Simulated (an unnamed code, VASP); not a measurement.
# Cross-check of CmSi2 between VASP and the unnamed code, part 2 of 2

Aim: how closely do two programs agree when they are given the same cell, functional and k mesh?

VASP 6.6.1 and the unnamed code.

So far. Step 2 (unnamed code: single point, PBE): The run ends at a pressure of 6.76 GPa, with forces up to 0.073 eV/Å.

In doubt: an open 5f shell, unless half filled, can sit in one of many states, so energies may not be the lowest and differences between runs may mislead.

## 3. VASP: single point, PBE (continued)

Level of this step: PBE, spin-polarised from a ferromagnetic start; plane waves and PAW (Cm, Si) (VASP).

Numbers of over 12 decimals in the logs are rounded to 6 here.

OUTCAR, selected parts (step 3):

```text
ion  position               nearest neighbor table
   1  0.750  0.250  0.500-   4 3.02   4 3.02   4 3.02   5 3.02   4 3.02   5 3.02   5 3.02   5 3.02
                             3 3.03   3 3.03   6 3.03   6 3.03
   2  0.000  0.000  0.000-   3 3.02   3 3.02   3 3.02   6 3.02   3 3.02   6 3.02   6 3.02   6 3.02
                             4 3.03   5 3.03   4 3.03   5 3.03
   3  0.583  0.583  0.000-   6 2.28   5 2.29   5 2.29   2 3.02   2 3.02   2 3.02   2 3.02   1 3.03
                             1 3.03
   4  0.333  0.833  0.500-   5 2.28   6 2.29   6 2.29   1 3.02   1 3.02   1 3.02   1 3.02   2 3.03
                             2 3.03
   5  0.167  0.667  0.500-   4 2.28   3 2.29   3 2.29   1 3.02   1 3.02   1 3.02   1 3.02   2 3.03
                             2 3.03
   6  0.417  0.417  0.000-   3 2.28   4 2.29   4 2.29   2 3.02   2 3.02   2 3.02   2 3.02   1 3.03
                             1 3.03

  LATTYP: Found a body centered tetragonal cell.
 ALAT       =     3.9630000000
 C/A-ratio  =     3.4620237194

 Subroutine GETGRP returns: Found 16 space group operations
 (whereof  8 operations were pure point group operations)

The static configuration has the point symmetry D_2d.
 The point group associated with its full space group is D_4h.

 Found     75 irreducible k-points:

   k-points           NKPTS =     75   k-points in BZ     NKDIM =     75   number of bands    NBANDS=     35

   dimension x,y,z NGX =    48 NGY =   48 NGZ =   48
   dimension x,y,z NGXF=    96 NGYF=   96 NGZF=   96

   ENCUT  =  400.0 eV  29.40 Ry    5.42 a.u.  12.08 12.08 12.08*2*pi/ulx,y,z

   NELECT =      52.0000    total number of electrons

 k-points in reciprocal lattice and weights: Automatic mesh
   0.00000000  0.00000000  0.00000000       0.001
   0.11111111  0.00000000 -0.00000000       0.011
   0.22222222  0.00000000  0.00000000       0.011
   0.33333333  0.00000000  0.00000000       0.011
   0.44444444  0.00000000  0.00000000       0.011
   0.11111111  0.11111111 -0.00000000       0.011
   0.22222222  0.11111111 -0.00000000       0.022
   0.33333333  0.11111111  0.00000000       0.022
   0.44444444  0.11111111 -0.00000000       0.022
[...]
-0.44444444  0.44444444  0.44444444       0.005
  -0.44444444 -0.44444444  0.44444444       0.003

 average (electrostatic) potential at core
       1 -83.3928       2 -83.3928       3 -78.7019       4 -78.7019       5 -78.7019
       6 -78.7019

 E-fermi :  10.9835

 spin component 1
 k-point     1 :       0.0000    0.0000    0.0000
  band No.  band energies     occupation
    ...
     28       8.9661      1.00000
     29       8.9661      1.00000
     30       9.4124      1.00000
     31       9.4124      1.00000
     32       9.6330      1.00000
     33      10.9947      0.44423
     34      11.8241      0.00000
     35      12.1877      0.00000

 k-point     2 :       0.1111    0.0000   -0.0000
  band No.  band energies     occupation
    ...
     28       8.9425      1.00000
     29       9.0603      1.00000
     30       9.2368      1.00000
     31       9.4200      1.00000
     32       9.8902      1.00000
     33      11.4365      0.00012
     34      11.7082      0.00000
     35      12.0229      0.00000

 k-point     3 :       0.2222    0.0000    0.0000
  band No.  band energies     occupation
    ...
     28       8.8803      1.00000
     29       8.9295      1.00000
     30       9.3646      1.00000
     31       9.4087      1.00000
     32      10.1423      1.00000
     33      11.1758      0.02092
     34      11.3513      0.00064
     35      12.1408      0.00000

 k-point     4 :       0.3333    0.0000    0.0000
  band No.  band energies     occupation
    ...
     29       8.9139      1.00000
     30       9.2196      1.00000
     31       9.4722      1.00000
     32      10.0464      1.00000
     33      10.8960      0.85177
     34      11.1010      0.08694
     35      12.4480      0.00000

 k-point     5 :       0.4444    0.0000    0.0000
  band No.  band energies     occupation
    ...
     29       8.7324      1.00000
     30       9.0108      1.00000
     31       9.6757      1.00000
     32       9.8707      1.00000
     33      10.8747      0.89805
     34      11.1048      0.08122
     35      11.7470      0.00000

 k-point     6 :       0.1111    0.1111   -0.0000
  band No.  band energies     occupation
    ...
     28       8.8341      1.00000
     29       9.0256      1.00000
     30       9.0617      1.00000
     31       9.7534      1.00000
     32      10.1551      1.00000
     33      11.3546      0.00060
     34      11.5199      0.00002
     35      11.8520      0.00000

  Total        3.6699588      3.6699588      5.0295800      0.0000000      0.0000000      0.0000000
  in kB       54.5757252     54.5757252     74.7945659      0.0000000      0.0000000      0.0000000
  external PRESSURE =      61.3153387 kB  Pullay stress =       0.0000000 kB

  energy-cutoff  :      400.00
  volume of cell :      107.74
      direct lattice vectors                 reciprocal lattice vectors
    -1.981500000  1.981500000  6.860000000     0.000000000  0.252334090  0.072886297
     1.981500000 -1.981500000  6.860000000     0.252334090  0.000000000  0.072886297
     1.981500000  1.981500000 -6.860000000     0.252334090  0.252334090  0.000000000

 POSITION                                       TOTAL-FORCE (eV/Angst)
 -----------------------------------------------------------------------------------
      0.00000      1.98150      3.43000        -0.000000     -0.000000     -0.000000
      0.00000      0.00000      0.00000        -0.000000     -0.000000     -0.000000
      0.00000      0.00000      7.99876         0.000000      0.000000      0.075878
      1.98150      0.00000      4.56876         0.000000      0.000000      0.075878
      1.98150      0.00000      2.29124         0.000000      0.000000     -0.075878
      0.00000      0.00000      5.72124        -0.000000     -0.000000     -0.075878
 -----------------------------------------------------------------------------------
    total drift:                                0.000000     -0.000000      0.000000

  FREE ENERGIE OF THE ION-ELECTRON SYSTEM (eV)
  ---------------------------------------------------
  free  energy   TOTEN  =       -60.0821255130 eV

  energy  without entropy=      -60.0514768456  energy(sigma->0) =      -60.06680118

 total charge
# of ion       s       p       d       f       tot
--------------------------------------------------
    1        2.143   6.258   0.916   7.046  16.362
    2        2.143   6.258   0.916   7.046  16.362
    3        0.743   0.972   0.000   0.000   1.715
    4        0.743   0.972   0.000   0.000   1.715
    5        0.743   0.972   0.000   0.000   1.715
    6        0.743   0.972   0.000   0.000   1.715
--------------------------------------------------
tot          7.258  16.402   1.832  14.092  39.583

 magnetization (x)
# of ion       s       p       d       f       tot
--------------------------------------------------
    1        0.011  -0.097   0.107   6.355   6.376
    2        0.011  -0.097   0.107   6.355   6.376
    3       -0.029  -0.044   0.000   0.000  -0.073
    4       -0.029  -0.044   0.000   0.000  -0.073
    5       -0.029  -0.044   0.000   0.000  -0.073
    6       -0.029  -0.044   0.000   0.000  -0.073
--------------------------------------------------
tot         -0.096  -0.369   0.214  12.709  12.459

[... 6 further parts left out ...]
```

The magnetic state follows from one typed start and may not be the lowest. Without U or exact exchange, f electrons of an open shell come out too delocalised. LASPH is off, so gradient terms of the non-spherical density inside the spheres are left out; for open d or f shells this can shift gaps and moments. At this level the cell is under a pressure of 6.1 GPa, so at these settings it is away from equilibrium.

## 4. Side by side

Known differences besides the potentials themselves: the cutoff is 420 eV in the unnamed code and 400 eV in VASP; VASP leaves aspherical gradient terms in its spheres out (LASPH is not set), the unnamed code keeps them; site moments are counted in spheres of each program's own size. Total energies have different zeros and are not compared.

The two programs side by side:

```csv
quantity,unnamed code,VASP,difference
pressure (GPa),6.76,6.13,+0.63
pressure without the unnamed code's Pulay correction (GPa),6.68,6.13,+0.55
total moment (μB),12.50,12.57,-0.07
moment on Cm1 (μB),6.37,6.38,-0.01
moment on Cm2 (μB),6.37,6.38,-0.01
moment on Si3 (μB),-0.07,-0.07,0.00
moment on Si4 (μB),-0.07,-0.07,0.00
moment on Si5 (μB),-0.07,-0.07,0.00
moment on Si6 (μB),-0.07,-0.07,0.00
```

Forces (eV/Å; atoms numbered as in POSCAR):

```csv
atom,"unnamed code x, y, z","VASP x, y, z"
Cm1,"0.000, 0.000, 0.000","0.000, 0.000, 0.000"
Cm2,"0.000, 0.000, 0.000","0.000, 0.000, 0.000"
Si3,"0.000, 0.000, 0.073","0.000, 0.000, 0.076"
Si4,"0.000, 0.000, 0.073","0.000, 0.000, 0.076"
Si5,"0.000, 0.000, -0.073","0.000, 0.000, -0.076"
Si6,"0.000, 0.000, -0.073","0.000, 0.000, -0.076"
```

The forces differ by 1.4 meV/Å r.m.s., which is 4.0 % of the r.m.s. force of 0.04 eV/Å (both taken over all components). The unnamed code's pressure holds a Pulay correction of 0.08 GPa; VASP's holds none.

## 5. What came out

```
r.m.s. force difference (single point, PBE) : 1.4 meV/Å
difference in pressure (single point, PBE)  : 0.63 GPa
```

The difference in pressure is 0.63 GPa (single point, PBE), within the 1 GPa picked in this series as the mark of a large difference. Such differences can come from data sets, numerical settings and the points named under the comparisons, not from the functional's error against experiment.

Wall times of the underlying runs (SCF, PBE, spin-polarised, CmSi2, 6 atoms, k-mesh 9×9×9), on shared hosts:

| program | cutoff | hardware | wall time |
| --- | --- | --- | --- |
| VASP | 400 eV | 2 MPI ranks of AMD EPYC 7R43 (Zen 3) | not given |
| unnamed code | 420 eV | 4 threads of Arm Neoverse V2 | 18 s |

[Lines on the potential files, build, host, timing and source positions are cut from VASP's logs without a mark.]

[Logs are printed without paths, hosts, clocks, repeated set-up lines and the standing remarks that a program may print on its own settings, such as how far it seeks lower states.]

[Hosts, paths, dates, database ids (printed as entryN), source tags and the programs' standing remarks are cut or masked in the printed files.]
